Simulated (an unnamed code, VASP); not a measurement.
**Cross-check of Al16Zn7S33 (S_Zn) between VASP and the unnamed code**

Wanted: the spread between two codes on one cell, functional and k mesh. The cell is taken from a series of runs on this material, whose earlier steps may have relaxed, scaled, displaced or heated it; both programs get it as it stands.

Program: the unnamed code. Level of theory: plane waves, with VASP 6.6.1 beside it; PBEsol. Results are calculated unless marked as measured.

## Step 1: The structure

The cell holds 56 atoms: 16 Al, 7 Zn and 33 S. Cell: a = 9.974 Å, b = 9.974 Å, c = 9.974 Å, α = 90.0°, β = 90.0°, γ = 90.0°. It derives from Al2ZnS4 (Al2ZnS4 (Fd-3m)). Nearest the centre at fractional (0.750, 0.750, 0.250): S24 at 0.72 Å, S36 at 2.39 Å, S52 at 2.41 Å, S28 at 2.41 Å, S56 at 2.41 Å, Al7 at 4.12 Å, Al14 at 4.13 Å, Al4 at 4.13 Å.

Structure file:

```xyz
56
Lattice="9.9740 0.0000 0.0000 0.0000 9.9740 0.0000 0.0000 0.0000 9.9740" Properties=species:S:1:pos:R:3 pbc="T T T"
Al    3.7525    3.7500    6.2388
Al    3.6844    8.7419    1.2386
Al    8.7443    3.6824    1.2382
Al    8.7726    8.7707    6.1933
Al    3.7527    1.2478    8.7411
Al    3.6836    6.2218    3.7588
Al    8.7731    1.2038    3.7868
Al    8.7440    6.2221    8.6711
Al    1.2674    1.2650    6.2556
Al    1.3092    6.2600    1.2753
Al    6.2624    1.3071    1.2757
Al    6.2610    6.2590    6.2975
Al    1.2504    3.7502    8.7410
Al    1.2055    8.7707    3.7865
Al    6.2241    3.6817    3.7591
Al    6.2245    8.7419    8.6716
Zn    2.4972    2.4946    2.4962
Zn    2.4968    7.4803    7.4854
Zn    7.4826    2.4943    7.4856
Zn    9.9682    9.9659    9.9511
Zn    9.9684    4.9610    4.9821
Zn    4.9634    9.9661    4.9820
Zn    4.9929    4.9906    0.0075
S     7.0639    7.0615    2.0773
S     3.8584    1.1561    1.1720
S     3.8569    6.1551    6.1476
S     8.8431    1.1947    6.1848
S     8.8736    6.0899    1.1043
S     3.6586    3.6560    8.6472
S     3.6313    8.6282    3.6447
S     8.6304    3.6293    3.6446
S     8.6305    8.6283    8.6189
S     3.8325    3.8302    3.8287
S     3.8331    8.8120    8.8212
S     8.8145    3.8306    8.8207
S     8.8607    8.8589    3.8744
S     3.6719    1.3531    6.3440
S     3.6699    6.3344    1.3509
S     8.6590    1.3183    1.3530
S     8.6580    6.3370    6.3075
S     1.3555    3.6694    6.3439
S     1.3203    8.6566    1.3532
S     6.3366    3.6678    1.3510
S     6.3392    8.6562    6.3079
S     1.3557    1.3532    8.6603
S     1.3197    6.3372    3.6721
S     6.3395    1.3178    3.6726
S     6.3365    6.3342    8.6580
S     1.1589    3.8556    1.1719
S     1.1968    8.8404    6.1847
S     6.1575    3.8547    6.1478
S     6.0927    8.8709    1.1053
S     1.1970    1.1946    3.8570
S     1.1587    6.1552    8.8453
S     6.1577    1.1561    8.8460
S     6.0906    6.0886    3.8884
```

## Step 2: VASP: single point, PBEsol

A single point takes one fixed geometry, so differences don't come from the geometry; what else differs is listed under the comparison.

Lines of VASP's logs that name or quote its potential files are left out.

Contents of INCAR:

```
SYSTEM = Al16Zn7S33
PREC = Accurate
ENCUT = 400
EDIFF = 1E-06
NELM = 120
ISMEAR = -1
SIGMA = 0.01
LREAL = Auto
ALGO = Normal
GGA = PS
NBANDS = 204
LORBIT = 11
LWAVE = .FALSE.
LCHARG = .FALSE.
ISIF = 2
LASPH = .TRUE.
GGA_COMPAT = .FALSE.
EFERMI = MIDGAP
```

Contents of POSCAR:

```
Al16Zn7S33
1.0
    9.9740448050      0.0000000000      0.0000000000
    0.0000000000      9.9740448050      0.0000000000
    0.0000000000      0.0000000000      9.9740448050
Al Zn S
16 7 33
Direct
    0.3762294534      0.3759787040      0.6255040240
    0.3693941094      0.8764642513      0.1241872127
    0.8767051235      0.3691938866      0.1241467998
    0.8795395573      0.8793512342      0.6209466437
    0.3762467648      0.1251085740      0.8763896735
    0.3693137223      0.6238024366      0.3768621389
    0.8795919681      0.1206887013      0.3796652189
    0.8766790946      0.6238315165      0.8693691402
    0.1270717088      0.1268312182      0.6271902508
    0.1312641164      0.6276302360      0.1278631888
    0.6278680863      0.1310550069      0.1279047728
    0.6277243902      0.6275260207      0.6313919752
    0.1253606495      0.3759983320      0.8763765837
    0.1208611643      0.8793522732      0.3796398539
    0.6240316959      0.3691268760      0.3768873626
    0.6240665194      0.8764636122      0.8694140477
    0.2503717155      0.2501070698      0.2502742349
    0.2503347302      0.7499733650      0.7504906697
    0.7502042468      0.2500768787      0.7505039866
    0.9994179234      0.9991857856      0.9976977349
    0.9994317482      0.4973930413      0.4995089096
    0.4976336604      0.9992016589      0.4994984253
    0.5005914468      0.5003602658      0.0007550100
    0.7082301951      0.7079877332      0.2082710941
    0.3868396311      0.1159139770      0.1175068112
    0.3866941327      0.6171118437      0.6163603012
    0.8866086826      0.1197833116      0.6200938395
    0.8896736170      0.6105729641      0.1107201920
    0.3668088823      0.3665510833      0.8669750897
    0.3640711664      0.8650670605      0.3654145035
    0.8652838081      0.3638746515      0.3654080253
    0.8652984396      0.8650791380      0.8641341905
    0.3842432492      0.3840163130      0.3838641943
    0.3843115788      0.8834888974      0.8844170026
    0.8837409329      0.3840532687      0.8843675555
    0.8883738559      0.8881911343      0.3884515022
    0.3681480833      0.1356608499      0.6360490521
    0.3679493045      0.6350909104      0.1354449930
    0.8681539024      0.1321747610      0.1356552729
    0.8680539955      0.6353521475      0.6323961047
    0.1359039877      0.3678968070      0.6360383784
    0.1323774338      0.8679156444      0.1356723894
    0.6353102913      0.3677353304      0.1354539397
    0.6355705859      0.8678696569      0.6324264792
    0.1359197119      0.1356738982      0.8682816785
    0.1323144034      0.6353659353      0.3681697128
    0.6356001894      0.1321275895      0.3682152478
    0.6352953480      0.6350644510      0.8680566394
    0.1161905754      0.3865617139      0.1174906137
    0.1199927737      0.8863385947      0.6200839887
    0.6173533787      0.3864744506      0.6163754001
    0.6108574134      0.8893945831      0.1108174664
    0.1200113321      0.1197754345      0.3867018405
    0.1161684274      0.6171199917      0.8868324476
    0.6173700789      0.1159131331      0.8868972663
    0.6106399431      0.6104406736      0.3898510721
```

Contents of KPOINTS:

```
Automatic mesh
0
Gamma
1 1 1
0 0 0
```

The projector-augmented-wave data sets are Al, Zn and S (PBE family, release 64).

Command:

```console
$ export OMP_NUM_THREADS=3
$ mpirun -np 1 vasp_gam
```

Numbers of over 12 decimals in the logs are rounded to 6 here.

Log:

```text
[banner, memory and clock lines left out]
running    1 mpi-ranks, on    1 nodes
[...]
Offloading initialized ...    1 GPUs detected
[...]
|                                                                             |
|               ----> ADVICE to this user running VASP <----                  |
|                                                                             |
|     You enforced a specific xc type in the INCAR file but a different       |
|     [... a line on the potential file left out ...]
|     I HOPE YOU KNOW WHAT YOU ARE DOING!                                     |
|                                                                             |

 LDA part: xc-table for (Slater+PW92), standard interpolation
 POSCAR, INCAR and KPOINTS ok, starting setup
[...]
entering main loop
       N       E                     dE             d eps       ncg     rms          rms(c)
DAV:   1     0.350712409896E+04    0.35071E+04   -0.12263E+05   408   0.145E+03
DAV:   2     0.399477644597E+03   -0.31076E+04   -0.29761E+04   456   0.381E+02
DAV:   3    -0.232725085923E+03   -0.63220E+03   -0.59872E+03   476   0.167E+02
DAV:   4    -0.285619359879E+03   -0.52894E+02   -0.52241E+02   480   0.525E+01
[...]
DAV:  15    -0.275644618736E+03    0.33110E-04   -0.13643E-04   552   0.723E-02    0.489E-02
DAV:  16    -0.275644623606E+03   -0.48704E-05   -0.82067E-05   592   0.323E-02    0.202E-02
DAV:  17    -0.275644624464E+03   -0.85806E-06   -0.96557E-06   440   0.217E-02
   1 F= -.27564462E+03 E0= -.27564462E+03  d E =0.000000E+00
```

Parts of OUTCAR (step 2):

```text
  Total        7.7257300      7.7269707      7.7324415      2.3673730      2.3392562      2.3208976
  in kB       12.4748739     12.4768773     12.4857111      3.8226394      3.7772387      3.7475947
  external PRESSURE =      12.4791541 kB  Pullay stress =       0.0000000 kB

 POSITION                                       TOTAL-FORCE (eV/Angst)
 -----------------------------------------------------------------------------------
      3.75253      3.75003      6.23881         0.000461      0.000883     -0.001161
      3.68435      8.74189      1.23865         0.001269      0.002028     -0.000823
      8.74430      3.68236      1.23825         0.002548     -0.001531     -0.000230
      8.77257      8.77069      6.19335        -0.000029     -0.001856     -0.006899
      3.75270      1.24784      8.74115         0.000631     -0.001429      0.000200
      3.68355      6.22183      3.75884         0.001598     -0.000688      0.002474
      8.77309      1.20375      3.78680        -0.001341     -0.006928     -0.002235
      8.74404      6.22212      8.67113         0.004315     -0.001483      0.000649
      1.26742      1.26502      6.25562        -0.000963     -0.002666     -0.001996
      1.30923      6.26001      1.27531         0.005648     -0.002430     -0.000473
      6.26238      1.30715      1.27573        -0.000334      0.004718      0.000680
      6.26095      6.25897      6.29753         0.000779      0.000360      0.003161
      1.25035      3.75022      8.74102        -0.001348      0.001010      0.000569
      1.20547      8.77070      3.78654        -0.005862     -0.001099      0.000070
[...]
-----------------------------------------------------------------------------------
    total drift:                               -0.000968      0.002025     -0.004085

  FREE ENERGIE OF THE ION-ELECTRON SYSTEM (eV)
  ---------------------------------------------------
  free  energy   TOTEN  =      -275.6446244640 eV

  energy  without entropy=     -275.6446244640  energy(sigma->0) =     -275.64462446

[... 3 further parts left out ...]
[key lines of the parts left out:]
E-fermi :   5.7068
```

The run ends at a pressure of 1.25 GPa, with forces up to 0.016 eV/Å.

(Continued in part 2 of 2.)

[Lines on the potential files, build, host, timing and source positions are cut from VASP's logs without a mark.]

[Logs are printed without paths, hosts, clocks, repeated set-up lines and the standing remarks that a program may print on its own settings, such as how far it seeks lower states.]

[Hosts, paths, dates, database ids (printed as entryN), source tags and the programs' standing remarks are cut or masked in the printed files.]

[VASP runs that did not converge can be left out without a line of their own.]
